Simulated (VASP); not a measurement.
# InP (Cm) in VASP: further runs

InP is run at these levels: PBE; tasks: single point.

Everything below comes from runs of VASP 6.6.1. Logs are shortened: lines on timing, memory, paths and dates and some standing lists are left out, and cuts for length are marked.

## (1) The cell of the first run

The structure is monoclinic, space group Cm (No. 8). Conventional cell: a = 6.911 Å, b = 4.214 Å, c = 4.214 Å, α = 90.00°, β = 120.42°, γ = 90.00°. In (site symmetry m) has 4 P at 2.54 to 2.65 Å within 3.3 Å. Within 3.3 Å of P (site symmetry m) lie 4 In at 2.54 to 2.65 Å.

## (2) Single point, PBE (shear of c along a, cell held: +12.0 %, then relaxed in part)

File INCAR:

```
SYSTEM = InP
  PREC = Accurate
  ENCUT = 520
  EDIFF = 1E-6
  ISMEAR = 0
  SIGMA = 0.02
  LREAL = .FALSE.
  LASPH = .TRUE.
  NELM = 100
  ALGO = Normal
  ISIF = 2
  LWAVE = .FALSE.
  LCHARG = .TRUE.
  GGA = PE
  LELF = .TRUE.
  LVHAR = .TRUE.
  NBANDS = 26
```

File KPOINTS:

```
Automatic mesh
0
G
  8 8 6
  0 0 0
```

File POSCAR:

```
InP
1.0
    2.9798940186      2.9798940186      0.0000000000
   -2.9798940186      2.9798940186      0.0000000000
    0.5057047843      0.5057047843      5.9597880372
In P
2 2
Direct
   -0.0134873865      0.0000000000      0.0016610830
    0.4865126135      0.5000000000      0.5016610830
    0.5134873865      0.0000000000      0.7483389170
    0.0134873865      0.5000000000      0.2483389170
```

Potentials or basis: VASP PAW PBE potentials, release 64 (In_d, P).

Started as:

```
$ cat potpaw_PBE.64/In_d/POTCAR potpaw_PBE.64/P/POTCAR > POTCAR
$ mpirun -np 1 vasp_std > vasp.out
```

OUTCAR:

```text
SYSTEM = InP
   PREC = Accurate
   ENCUT = 520
   EDIFF = 1E-6
   ISMEAR = 0
   LREAL = .FALSE.
   LASPH = .TRUE.
   NELM = 100
   ISIF = 2
   GGA = PE

 ion  position               nearest neighbor table
   1  0.987  0.000  0.002-   3 2.54   4 2.59   4 2.59   3 2.65
   2  0.487  0.500  0.502-   4 2.54   3 2.59   3 2.59   4 2.65
   3  0.513  0.000  0.748-   1 2.54   2 2.59   2 2.59   1 2.65
   4  0.013  0.500  0.248-   2 2.54   1 2.59   1 2.59   2 2.65

  LATTYP: Found a simple monoclinic cell.
 ALAT       =     4.2142065355
 B/A-ratio  =     1.0000000000
 C/A-ratio  =     1.4243595052
 COS(beta)  =    -0.1191452206

  Lattice vectors:

 A1 = (   2.9798940186,   2.9798940186,   0.0000000000)
 A2 = (   2.9798940186,  -2.9798940186,   0.0000000000)
 A3 = (  -0.5057047843,  -0.5057047843,  -5.9597880372)

Analysis of symmetry for initial positions (statically):
=====================================================================
 Subroutine PRICEL returns following result:

  LATTYP: Found a base centered monoclinic cell.
 ALAT       =     6.9110272885
 B/A-ratio  =     0.6097800457
 C/A-ratio  =     0.6097800457
 COS(beta)  =    -0.5062969404

  Lattice vectors:

 A1 = (  -2.7270416265,   0.2528523922,   2.9798940186)
 A2 = (   0.2528523922,  -2.7270416264,   2.9798940186)
 A3 = (   2.9798940186,   2.9798940186,   0.0000000000)

   2 primitive cells build up your supercell.

 Routine SETGRP: Setting up the symmetry group for a
 simple monoclinic supercell.

 Subroutine GETGRP returns: Found  2 space group operations
 (whereof  2 operations were pure point group operations)
 out of a pool of  4 trial point group operations.

The static configuration has the point symmetry C_1h.

Analysis of symmetry for dynamics (positions and initial velocities):
=====================================================================
 Subroutine PRICEL returns following result:

  LATTYP: Found a base centered monoclinic cell.
 ALAT       =     6.9110272885
 B/A-ratio  =     0.6097800457
 C/A-ratio  =     0.6097800457
 COS(beta)  =    -0.5062969404

  Lattice vectors:

 A1 = (  -2.7270416265,   0.2528523922,   2.9798940186)
 A2 = (   0.2528523922,  -2.7270416264,   2.9798940186)
 A3 = (   2.9798940186,   2.9798940186,   0.0000000000)

   2 primitive cells build up your supercell.

 Routine SETGRP: Setting up the symmetry group for a
 simple monoclinic supercell.

 Subroutine GETGRP returns: Found  2 space group operations
 (whereof  2 operations were pure point group operations)
 out of a pool of  4 trial point group operations.

The dynamic configuration has the point symmetry C_1h.

 Subroutine INISYM returns: Found  2 space group operations
 (whereof  2 operations are pure point group operations),
 and found     2 'primitive' translations

----------------------------------------------------------------------------------------

                                     Primitive cell

  volume of cell :      52.9215

  direct lattice vectors                    reciprocal lattice vectors
    -2.727041626  0.252852392  2.979894019    -0.167791202  0.167791202  0.167791202
     0.252852392 -2.727041626  2.979894019     0.167791202 -0.167791202  0.167791202
     2.979894019  2.979894019  0.000000000     0.167791202  0.167791202  0.139316091

  length of vectors
     4.047277940  4.047277940  4.214206536     0.290622887  0.290622887  0.275166765

  position of ions in fractional coordinates (direct lattice)
     0.001661083  0.001661083  0.988173696
     0.748338917  0.748338917  0.261826304

  ion indices of the primitive-cell ions
   primitive index   ion index
                 1           1
                 2           3

----------------------------------------------------------------------------------------

 KPOINTS: Automatic mesh

Automatic generation of k-mesh.
 Grid dimensions read from file:
 generate k-points for:    8    8    6

 Generating k-lattice:

  Cartesian coordinates                     Fractional coordinates (reciprocal lattice)
     0.020973900  0.020973900 -0.003559389     0.125000000  0.000000000  0.000000000
    -0.020973900  0.020973900  0.000000000     0.000000000  0.125000000  0.000000000
     0.000000000  0.000000000  0.027965200     0.000000000  0.000000000  0.166666667

  Length of vectors
     0.029874374  0.029661574  0.027965200

  Shift w.r.t. Gamma in fractional coordinates (k-lattice)
     0.000000000  0.000000000  0.000000000

 Subroutine IBZKPT returns following result:
 ===========================================

 Found    130 irreducible k-points:

 Following reciprocal coordinates:
            Coordinates               Weight
  0.000000  0.000000  0.000000      1.000000
  0.125000  0.000000  0.000000      2.000000
  0.250000  0.000000  0.000000      2.000000
  0.375000  0.000000  0.000000      2.000000
  0.500000  0.000000  0.000000      1.000000
  0.000000  0.125000  0.000000      2.000000
[... 16 lines left out ...]
  0.250000  0.500000  0.000000      2.000000
  0.375000  0.500000  0.000000      2.000000
 [... further k-points ...]
   k-points           NKPTS =    130   k-points in BZ     NKDIM =    130   number of bands    NBANDS=     26
   number of dos      NEDOS =    301   number of ions     NIONS =      4
   total plane-waves  NPLWV =  49152
   dimension x,y,z NGX =    32 NGY =   32 NGZ =   48
   dimension x,y,z NGXF=    64 NGYF=   64 NGZF=   96
   ions per type =               2   2
   NGX,Y,Z   is equivalent  to a cutoff of  12.62, 12.62, 13.29 a.u.
   NGXF,Y,Z  is equivalent  to a cutoff of  25.25, 25.25, 26.59 a.u.
 SYSTEM =  InP
   PREC   = accura    normal or accurate (medium, high low for compatibility)
   ISTART =      0    job   : 0-new  1-cont  2-samecut
   ICHARG =      2    charge: 1-file 2-atom 10-const
   ISPIN  =      1    spin polarized calculation?
   LNONCOLLINEAR =      F non collinear calculations
   LSORBIT =      F    spin-orbit coupling
   LASPH  =      T    aspherical Exc in radial PAW
   ENCUT  =  520.0 eV  38.22 Ry    6.18 a.u.   7.84  7.84 11.16*2*pi/ulx,y,z
   NELM   =    100;   NELMIN=  2; NELMDL= -5     # of ELM steps
   EDIFF  = 0.1E-05   stopping-criterion for ELM
   LREAL  =      F    real-space projection
   EDIFFG = 0.1E-04   stopping-criterion for IOM
   NSW    =      0    number of steps for IOM
   IBRION =     -1    ionic relax: 0-MD 1-quasi-New 2-CG
   NFREE  =      0    steps in history (QN), initial steepest desc. (CG)
   ISIF   =      2    stress and relaxation
   ISYM   =      2    0-nonsym 1-usesym 2-fastsym
   POTIM  = 0.5000    time-step for ionic-motion
   TEBEG  =    0.0;   TEEND  =   0.0 temperature during run
   PSTRESS=    0.0 pullay stress
   NELECT =      36.0000    total number of electrons
   NUPDOWN=      -1.0000    fix difference up-down
   EMIN   =  10.00;   EMAX   =-10.00  energy-range for DOS
   EFERMI =   0.00;   METHOD = LEGACY
   ISMEAR =     0;   SIGMA  =   0.02  broadening in eV -4-tet -1-fermi 0-gaus
   EFERMI_NEDOS =   21; number of points for ismear=-14 and -15
   IALGO  =     38    algorithm
   IMIX   =      4    mixing-type and parameters
     AMIX     =   0.40;   BMIX     =  1.00
     AMIX_MAG =   1.60;   BMIX_MAG =  1.00
  volume/ion in A,a.u.               =      26.46       178.57
  Fermi-wavevector in a.u.,A,eV,Ry     =   1.142760  2.159502 17.767839  1.305899
  Thomas-Fermi vector in A             =   2.279457
   LORBIT       =      0    0 simple, 1 ext, 2 COOP (PROOUT), +10 PAW based schemes
   GGA     = PE    functional components
   LHFCALC =     F    Hartree Fock is set to
   AEXX    =    0.0000 exact exchange contribution
   IVDW    =     0    specifies the selected vdW correction
   LEPSILON=     F    determine dielectric tensor
   LRPA    =     F    only Hartree local field effects (RPA)
 non-spin polarized calculation
 Gauss-broadening in eV      SIGMA  =   0.02
  energy-cutoff  :      520.00
  volume of cell :      105.84
 maximum number of plane-waves:      2868
   NGX = 15   NGY = 15   NGZ = 23

 number of electron      36.0000015 magnetization

 Free energy of the ion-electron system (eV)
  ---------------------------------------------------
  ext. energy  EPLUGINS =         0.00000000
  ---------------------------------------------------
  free energy    TOTEN  =       -16.62151215 eV

  energy without entropy =      -16.62151215  energy(sigma->0) =      -16.62151215

 E-fermi :   4.8862     XC(G=0):  -9.0750

 val. band max:        4.7953524408   @ k =   0.0000   0.0000   0.0000
 cond. band min:       5.0801809531   @ k =   0.0000   0.0000   0.0000
 fundamental gap:      0.2848285123
 Fermi energy:         4.8861639840

 k-point     1 :       0.0000    0.0000    0.0000
  band No.  band energies     occupation
      1      -9.6029      2.00000
      2      -9.4480      2.00000
      3      -9.4461      2.00000
      4      -9.4380      2.00000
      5      -9.3636      2.00000
      6      -9.3603      2.00000
[... 18 lines left out ...]
     25      12.5890      0.00000
     26      13.1118      0.00000

 k-point     2 :       0.1250    0.0000    0.0000
  band No.  band energies     occupation
      1      -9.5964      2.00000
      2      -9.4569      2.00000
      3      -9.4424      2.00000
      4      -9.4341      2.00000
      5      -9.3674      2.00000
      6      -9.3632      2.00000
[... 18 lines left out ...]
     25      12.0744      0.00000
     26      12.8707      0.00000

 k-point     3 :       0.2500    0.0000    0.0000
  band No.  band energies     occupation
      1      -9.5808      2.00000
      2      -9.4839      2.00000
      3      -9.4320      2.00000
      4      -9.4210      2.00000
      5      -9.3802      2.00000
      6      -9.3716      2.00000
[... 18 lines left out ...]
     25      11.4549      0.00000
     26      11.8149      0.00000

 k-point     4 :       0.3750    0.0000    0.0000
  band No.  band energies     occupation
      1      -9.5624      2.00000
      2      -9.5154      2.00000
      3      -9.4170      2.00000
      4      -9.4088      2.00000
      5      -9.3928      2.00000
      6      -9.3844      2.00000
[... 18 lines left out ...]
     25      10.8871      0.00000
     26      11.3621      0.00000
[... 496 lines left out ...]
      1      -9.5485      2.00000
      2      -9.5485      2.00000
      3      -9.4068      2.00000
      4      -9.4068      2.00000
      5      -9.3817      2.00000
      6      -9.3817      2.00000
[... 18 lines left out ...]
     25      11.5166      0.00000
     26      11.5166      0.00000

 k-point    23 :       0.2500    0.5000    0.0000
  band No.  band energies     occupation
      1      -9.5713      2.00000
      2      -9.5713      2.00000
      3      -9.3917      2.00000
      4      -9.3917      2.00000
      5      -9.3666      2.00000
      6      -9.3666      2.00000
[... 18 lines left out ...]
     25      12.3992      0.00000
     26      12.3992      0.00000

 k-point    24 :       0.3750    0.5000    0.0000
  band No.  band energies     occupation
      1      -9.5927      2.00000
      2      -9.5927      2.00000
      3      -9.3767      2.00000
      4      -9.3767      2.00000
      5      -9.3603      2.00000
      6      -9.3603      2.00000
[... 18 lines left out ...]
     25      13.0554      0.00000
     26      13.0554      0.00000

 [... further k-points ...]
[... 5 lines left out ...]
  --------------------------------------------------------------------------------------
  -------------------------------------------------------------------------------------
  Total       -0.2166195     -0.2166195      0.3105024     -0.3266483     -2.2382802     -2.2382803
  in kB       -3.2790327     -3.2790327      4.7001650     -4.9445704    -33.8814973    -33.8814978
  external PRESSURE =      -0.6193001 kB  Pullay stress =       0.0000000 kB

 VOLUME and BASIS-vectors are now :
 -----------------------------------------------------------------------------
  energy-cutoff  :      520.00
  volume of cell :      105.84
      direct lattice vectors                 reciprocal lattice vectors
     2.979894019  2.979894019  0.000000000     0.167791202  0.167791202 -0.028475111
    -2.979894019  2.979894019  0.000000000    -0.167791202  0.167791202  0.000000000
     0.505704784  0.505704784  5.959788037     0.000000000  0.000000000  0.167791202

 POSITION                                       TOTAL-FORCE (eV/Angst)
 -----------------------------------------------------------------------------------
      2.94054      2.94054      0.00990         0.001958      0.001958     -0.000248
      0.21350      3.19340      2.98979         0.001958      0.001958     -0.000248
      1.90858      1.90858      4.45994        -0.001958     -0.001958      0.000248
     -1.32417      1.65572      1.48005        -0.001958     -0.001958      0.000248
 -----------------------------------------------------------------------------------
    total drift:                               -0.000424     -0.000424     -0.000179

  FREE ENERGIE OF THE ION-ELECTRON SYSTEM (eV)
  ---------------------------------------------------
  free  energy   TOTEN  =       -16.6215121510 eV

  energy  without entropy=      -16.6215121510  energy(sigma->0) =      -16.62151215
```

It took 4.4 min on 1 thread of AMD EPYC 7R43 (Zen 3), shared host; peak memory 0.38 GiB.

What came out:

```
Free energy            : -16.6215 eV
Pressure               : -0.1 GPa
Band gap on the k mesh : 0.28 eV
```

Forces in eV/Å, atoms in the order of the input:
```
In   0.002  0.002  0.000
In   0.002  0.002  0.000
P   -0.002 -0.002  0.000
P   -0.002 -0.002  0.000
```

Caveat: the cell differs from its parent crystal (shear of c along a, cell held: +12.0 %, then relaxed in part); spin-orbit coupling is left out, which moves the levels of the heavy elements. A k mesh can miss the band edges.

## (3) Single point, PBE

File INCAR:

```
PREC = Accurate ; ENCUT = 520
EDIFF = 1E-7 ; ISMEAR = 0
SIGMA = 0.02 ; LREAL = F
LASPH = T ; NELM = 80
ALGO = Normal ; ISIF = 2
LWAVE = F ; LCHARG = F
GGA = PE ; NBANDS = 26
```

File KPOINTS:

```
regular mesh
0
Gamma
  8 8 6
```

POSCAR is that of step 2.

Potentials or basis: VASP PAW PBE potentials, release 64 (In_d, P).

Started as:

```
$ cat potpaw_PBE.64/In_d/POTCAR potpaw_PBE.64/P/POTCAR > POTCAR
$ mpirun -np 1 vasp_std > vasp.out
```

It took 5.3 min on 1 thread of AMD EPYC 7R43 (Zen 3), shared host; peak memory 0.38 GiB.

It converged, with:

* Free energy: -16.6215 eV
* Pressure: -0.1 GPa
* Band gap on the k mesh: 0.28 eV

Forces on the atoms (eV/Å):
```
In   0.002  0.002  0.000
In   0.002  0.002  0.000
P   -0.002 -0.002  0.000
P   -0.002 -0.002  0.000
```

Stress tensor (GPa, compression positive):
```
-0.32 -0.49 -3.39
-0.49 -0.32 -3.39
-3.39 -3.39  0.48
```

Levels at points of the mesh, in eV from the valence-band top:
| k point | band 14 | band 15 | band 16 | band 17 | band 18 | band 19 | band 20 | band 21 | band 22 | band 23 |
| --- | --- | --- | --- | --- | --- | --- | --- | --- | --- | --- |
| (0.00, 0.00, 0.00) | -2.28 | -2.21 | -0.53 | -0.11 | 0.00 | 0.28 | 1.70 | 2.16 | 3.54 | 3.98 |
| (0.50, 0.00, 0.00) | -4.79 | -2.67 | -2.67 | -1.06 | -1.06 | 2.63 | 2.63 | 4.61 | 4.61 | 5.36 |
| (0.00, 0.50, 0.00) | -4.74 | -2.75 | -2.75 | -1.05 | -1.05 | 2.64 | 2.64 | 4.42 | 4.42 | 5.16 |
| (0.50, 0.50, 0.00) | -5.64 | -2.66 | -2.66 | -1.84 | -1.84 | 1.24 | 1.24 | 2.58 | 2.58 | 8.16 |
| (0.00, 0.00, 0.50) | -3.45 | -1.42 | -1.42 | -1.37 | -1.37 | 2.45 | 2.45 | 2.70 | 2.70 | 5.78 |
| (0.50, 0.00, 0.50) | -5.39 | -1.44 | -1.20 | -0.82 | -0.57 | 0.53 | 1.90 | 4.21 | 4.36 | 4.99 |
| (0.00, 0.50, 0.50) | -5.61 | -1.21 | -1.21 | -0.79 | -0.79 | 1.20 | 1.20 | 4.60 | 4.60 | 4.86 |
| (0.50, 0.50, 0.50) | -5.49 | -2.97 | -2.97 | -2.68 | -2.68 | 3.40 | 3.40 | 4.18 | 4.18 | 5.49 |

Caveat: spin-orbit coupling is left out, which moves the levels of the heavy elements.
